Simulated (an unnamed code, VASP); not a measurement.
# Cross-check of LiO (P6_3/mmc) between VASP and the unnamed code

One calculation is typed for both programs; each brings its own data sets. How far apart do they land? The cell is taken from a series of runs on this material, whose earlier steps may have relaxed, scaled, displaced or heated it; both programs get it as it stands.

Main program and level: unnamed code; plane waves, with VASP 6.6.1 beside it; PBEsol.

## (1) The structure

It takes space group P6_3/mmc (No. 194, hexagonal). The conventional cell has a = 3.103 Å, b = 3.103 Å, c = 7.570 Å, α = 90.00°, β = 90.00°, γ = 120.00°. Li has 6 O at 2.12 Å nearest. Nearest to Li lie 6 O at 1.95 Å. Nearest to O lie 1 O at 1.54 Å and 6 Li at 1.95 to 2.12 Å. Farther neighbours and most contacts between anions are not listed.

## (2) VASP: relaxation of cell and atoms, PBEsol

The relaxed volume is the usual yardstick between codes: in a stiff, nearly cubic crystal its relative difference is about their pressure difference at one cell divided by the bulk modulus.

Lines of VASP's logs that name or quote its potential files are left out.

Input file INCAR:

```
SYSTEM = LiO
PREC = Accurate ; ENCUT = 600
EDIFF = 1E-6 ; ISMEAR = -1
SIGMA = 0.01 ; LREAL = .FALSE.
LASPH = .TRUE. ; NELM = 80
ALGO = Normal ; ISIF = 3
LWAVE = .FALSE. ; LCHARG = .FALSE.
GGA = PS ; IBRION = 2
NSW = 80 ; EDIFFG = -0.01
```

Input file POSCAR:

```
LiO
1.0
    3.1026343000      0.0000000000      0.0000000000
   -1.5513172000      2.6869601000      0.0000000000
    0.0000000000      0.0000000000      7.5699295000
Li O
4 4
Direct
    0.0000000000      0.0000000000      0.0000000000
    0.0000000000      0.0000000000      0.5000000000
    0.3333333300      0.6666666700      0.2500000000
    0.6666666700      0.3333333300      0.7500000000
    0.3333333300      0.6666666700      0.6485688700
    0.6666666700      0.3333333300      0.1485688700
    0.6666666700      0.3333333300      0.3514311300
    0.3333333300      0.6666666700      0.8514311300
```

Input file KPOINTS:

```
Automatic mesh
0
G
  10 10 4
  0 0 0
```

Potentials, in the order of the species: Li_sv and O (PBE family, release 64).

The run is started by

```sh
> mpirun -np 1 vasp_std > vasp.out
```

Numbers of over 12 decimals in the logs are rounded to 6 here.

Log:

```text
[banner, memory and clock lines left out]
POSCAR found type information on POSCAR LiO
 POSCAR found :  2 types and       8 ions
|                                                                             |
|                                                                             |
|     You enforced a specific xc type in the INCAR file but a different       |
|     [... a line on the potential file left out ...]
|     I HOPE YOU KNOW WHAT YOU ARE DOING!                                     |
|                                                                             |

 LDA part: xc-table for (Slater+PW92), standard interpolation
 POSCAR, INCAR and KPOINTS ok, starting setup
 FFT: planning ... GRIDC
 FFT: planning ... GRID_SOFT
 FFT: planning ... GRID
 WAVECAR not read
 entering main loop
N       E                     dE             d eps       ncg     rms          rms(c)
DAV:   1     0.286569345288E+03    0.28657E+03   -0.20141E+04  1932   0.188E+03
DAV:   2    -0.167201666048E+02   -0.30329E+03   -0.29635E+03  2327   0.436E+02
DAV:   3    -0.404370009839E+02   -0.23717E+02   -0.23591E+02  3122   0.105E+02
DAV:   4    -0.423715521802E+02   -0.19346E+01   -0.19305E+01  2992   0.268E+01
DAV:   5    -0.424359296074E+02   -0.64377E-01   -0.64377E-01  2806   0.380E+00    0.109E+01
DAV:   6    -0.405630327904E+02    0.18729E+01   -0.43752E+00  2009   0.121E+01    0.512E+00
DAV:   7    -0.403590710765E+02    0.20396E+00   -0.78857E-01  2974   0.508E+00    0.218E+00
DAV:   8    -0.403376445464E+02    0.21427E-01   -0.14509E-01  2305   0.322E+00    0.375E-01
DAV:   9    -0.403371788704E+02    0.46568E-03   -0.25092E-02  2489   0.100E+00    0.183E-01
DAV:  10    -0.403375571559E+02   -0.37829E-03   -0.23562E-03  2915   0.336E-01    0.709E-02
DAV:  11    -0.403376234528E+02   -0.66297E-04   -0.14518E-04  2510   0.954E-02    0.211E-02
DAV:  12    -0.403376279317E+02   -0.44789E-05   -0.46276E-05  3007   0.449E-02    0.509E-03
DAV:  13    -0.403376296873E+02   -0.17555E-05   -0.57113E-06  2293   0.148E-02    0.263E-03
DAV:  14    -0.403376302320E+02   -0.54469E-06   -0.18028E-07  1631   0.369E-03
   1 F= -.40337630E+02 E0= -.40337630E+02  d E =-.403376E+02
[...]
2 F= -.40339910E+02 E0= -.40339910E+02  d E =-.227966E-02
[...]
3 F= -.40340201E+02 E0= -.40340201E+02  d E =-.257028E-02
       N       E                     dE             d eps       ncg     rms          rms(c)
DAV:   1    -0.403540833306E+02   -0.13884E-01   -0.41234E-01  1932   0.509E+00    0.790E-01
DAV:   2    -0.403425331069E+02    0.11550E-01   -0.40788E-02  1998   0.144E+00    0.252E-01
DAV:   3    -0.403420499503E+02    0.48316E-03   -0.41351E-03  2637   0.395E-01    0.129E-01
DAV:   4    -0.403419246390E+02    0.12531E-03   -0.11343E-03  2876   0.235E-01    0.542E-02
DAV:   5    -0.403418600915E+02    0.64547E-04   -0.42528E-04  2247   0.129E-01    0.670E-03
DAV:   6    -0.403418582507E+02    0.18408E-05   -0.12696E-05  2869   0.243E-02    0.373E-03
DAV:   7    -0.403418575992E+02    0.65154E-06   -0.80668E-07  1512   0.751E-03
   4 F= -.40341858E+02 E0= -.40341858E+02  d E =-.165708E-02
[... lines that VASP prints between these steps are left out, but for these:]
 reached required accuracy - stopping structural energy minimisation
```

Hardware: 1 MPI rank of an x86-64 processor (model not recorded), shared host.

Parts of OUTCAR (step 2):

```text
 ion  position               nearest neighbor table
   1  0.000  0.000  0.000-   6 2.12   8 2.12   8 2.12   6 2.12   6 2.12   8 2.12
   2  0.000  0.000  0.500-   7 2.12   5 2.12   7 2.12   5 2.12   7 2.12   5 2.12
   3  0.333  0.667  0.250-   6 1.95   7 1.95   6 1.95   7 1.95   6 1.95   7 1.95
   4  0.667  0.333  0.750-   5 1.95   8 1.95   5 1.95   8 1.95   5 1.95   8 1.95
   5  0.333  0.667  0.649-   8 1.54   4 1.95   4 1.95   4 1.95   2 2.12   2 2.12   2 2.12
   6  0.667  0.333  0.149-   7 1.54   3 1.95   3 1.95   3 1.95   1 2.12   1 2.12   1 2.12
   7  0.667  0.333  0.351-   6 1.54   3 1.95   3 1.95   3 1.95   2 2.12   2 2.12   2 2.12
   8  0.333  0.667  0.851-   5 1.54   4 1.95   4 1.95   4 1.95   1 2.12   1 2.12   1 2.12

----------------------------------------------------------------------------------------

  volume of cell :      63.1079

  direct lattice vectors                    reciprocal lattice vectors
     3.102634300  0.000000000  0.000000000     0.322306757  0.186083901  0.000000000
    -1.551317200  2.686960100  0.000000000     0.000000000  0.372167789  0.000000000
     0.000000000  0.000000000  7.569929500     0.000000000  0.000000000  0.132101627

 Following reciprocal coordinates:
            Coordinates               Weight
  0.000000  0.000000  0.000000      1.000000
  0.100000  0.000000  0.000000      6.000000
  0.200000  0.000000  0.000000      6.000000
[...]
13      -0.9213      2.00000
     14      -0.7912      2.00000
     15       2.1702      2.00000
     16       2.3519      2.00000
     17       2.4320      2.00000
     18       2.6227      2.00000
     19       5.2119      0.00000
     20       6.7308      0.00000
     21       9.0757      0.00000
     22       9.5667      0.00000
     23      11.5418      0.00000

 k-point    17 :       0.2000    0.0000    0.2500
  band No.  band energies     occupation
      1     -40.6513      2.00000
      2     -40.6445      2.00000
      3     -40.3521      2.00000
      4     -40.3462      2.00000
      5     -18.0895      2.00000
      6     -17.9648      2.00000
      7     -12.6435      2.00000
      8     -12.1198      2.00000
      9      -3.7652      2.00000
     10      -2.5093      2.00000
     11      -1.6638      2.00000
     12      -1.3843      2.00000
     13      -1.1681      2.00000
     14      -0.9319      2.00000
     15       1.5911      2.00000
     16       1.9184      2.00000
     17       2.1751      2.00000
     18       2.5800      2.00000
     19       5.3396      0.00000
     20       6.6996      0.00000
     21       9.6475      0.00000
     22      10.0584      0.00000
     23      12.0481      0.00000

 k-point    18 :       0.3000    0.0000    0.2500
  band No.  band energies     occupation
      1     -40.6436      2.00000
      2     -40.6394      2.00000
      3     -40.3449      2.00000
      4     -40.3415      2.00000
      5     -18.0355      2.00000
      6     -17.9312      2.00000
      7     -12.4799      2.00000
      8     -12.0403      2.00000
      9      -3.6930      2.00000
     10      -2.6046      2.00000
     11      -2.2409      2.00000
     12      -1.9186      2.00000
     13      -1.4035      2.00000
     14      -1.1089      2.00000
     15       1.0023      2.00000
     16       1.3104      2.00000
     17       1.9855      2.00000
     18       2.5061      2.00000
     19       5.4931      0.00000
     20       6.6038      0.00000
     21      10.2212      0.00000
     22      10.6614      0.00000
     23      12.5183      0.00000

 k-point    19 :       0.4000   -0.0000    0.2500
  band No.  band energies     occupation
      1     -40.6374      2.00000
      2     -40.6353      2.00000
      3     -40.3390      2.00000
      4     -40.3375      2.00000
      5     -17.9867      2.00000
      6     -17.9065      2.00000
      7     -12.3248      2.00000
      8     -11.9913      2.00000
      9      -3.6210      2.00000
     10      -2.8849      2.00000
     11      -2.4872      2.00000
     12      -2.3216      2.00000
     13      -1.5800      2.00000
     14      -1.2497      2.00000
     15       0.6160      2.00000
     16       0.8201      2.00000
     17       1.8447      2.00000
     18       2.4396      2.00000
     19       5.6376      0.00000
     20       6.4728      0.00000
     21      10.5048      0.00000
     22      11.1292      0.00000
     23      12.8726      0.00000

 [... further k-points ...]

------------------------ aborting loop because EDIFF is reached ----------------------------------------

  FORCE on cell =-STRESS in cart. coord.  units (eV):
  Direction    XX          YY          ZZ          XY          YZ          ZX
  --------------------------------------------------------------------------------------
  augment    99.74113    99.74100    89.32633    -0.00011     0.00000     0.00000
  -------------------------------------------------------------------------------------
  Total        0.0037038      0.0037038     -0.0612528     -0.0000000     -0.0000000     -0.0000000
  in kB        0.0929970      0.0929970     -1.5379670     -0.0000000     -0.0000000     -0.0000000
  external PRESSURE =      -0.4506576 kB  Pullay stress =       0.0000000 kB

 VOLUME and BASIS-vectors are now :
 -----------------------------------------------------------------------------
  energy-cutoff  :      600.00
  volume of cell :       63.81
      direct lattice vectors                 reciprocal lattice vectors
     3.121993534 -0.000000000  0.000000000     0.320308159  0.184930009  0.000000000
    -1.560996818  2.703725688 -0.000000000     0.000000000  0.369860006 -0.000000000
    -0.000000000  0.000000000  7.559529141    -0.000000000  0.000000000  0.132283371

 POSITION                                       TOTAL-FORCE (eV/Angst)
 -----------------------------------------------------------------------------------
      0.00000      0.00000      0.00000        -0.000000     -0.000000      0.000000
     -0.00000      0.00000      3.77976        -0.000000     -0.000000      0.000000
     -0.00000      1.80248      1.88988         0.000000      0.000000      0.000000
      1.56100      0.90124      5.66965        -0.000000     -0.000000      0.000000
     -0.00000      1.80248      4.90445        -0.000000     -0.000000     -0.005488
      1.56100      0.90124      1.12468        -0.000000      0.000000     -0.005488
      1.56100      0.90124      2.65508         0.000000      0.000000      0.005488
     -0.00000      1.80248      6.43485         0.000000      0.000000      0.005488
 -----------------------------------------------------------------------------------
    total drift:                                0.000000      0.000000      0.000000

  FREE ENERGIE OF THE ION-ELECTRON SYSTEM (eV)
  ---------------------------------------------------
  free  energy   TOTEN  =       -40.3418575992 eV

  energy  without entropy=      -40.3418575992  energy(sigma->0) =      -40.34185760

 reached required accuracy - stopping structural energy minimisation

[... 5 further parts left out ...]
```

CONTCAR:

```
LiO
   1.00000000000000
     3.1219935338885834   -0.0000000003613798    0.0000000000000000
    -1.5609968175692361    2.7037256881048313   -0.0000000000000000
    -0.0000000000000000    0.0000000000000000    7.5595291405066467
  Li              O
     4     4
Direct
     0.0000000000000000    0.0000000000000000    0.0000000000000000
     0.0000000000000000    0.0000000000000000    0.5000000000000000
     0.3333333300000021    0.6666666699999979    0.2500000000000000
     0.6666666699999979    0.3333333300000021    0.7500000000000000
     0.3333333300000021    0.6666666699999979    0.6487768546100312
     0.6666666699999979    0.3333333300000021    0.1487768546100312
     0.6666666699999979    0.3333333300000021    0.3512231453899688
     0.3333333300000021    0.6666666699999979    0.8512231453899688
```

[end of part 1 of 2]

[Lines on the potential files, build, host, timing and source positions are cut from VASP's logs without a mark.]

[Logs are printed without paths, hosts, clocks, repeated set-up lines and the standing remarks that a program may print on its own settings, such as how far it seeks lower states.]

[Hosts, paths, dates, database ids (printed as entryN), source tags and the programs' standing remarks are cut or masked in the printed files.]

[VASP runs that did not converge can be left out without a line of their own.]
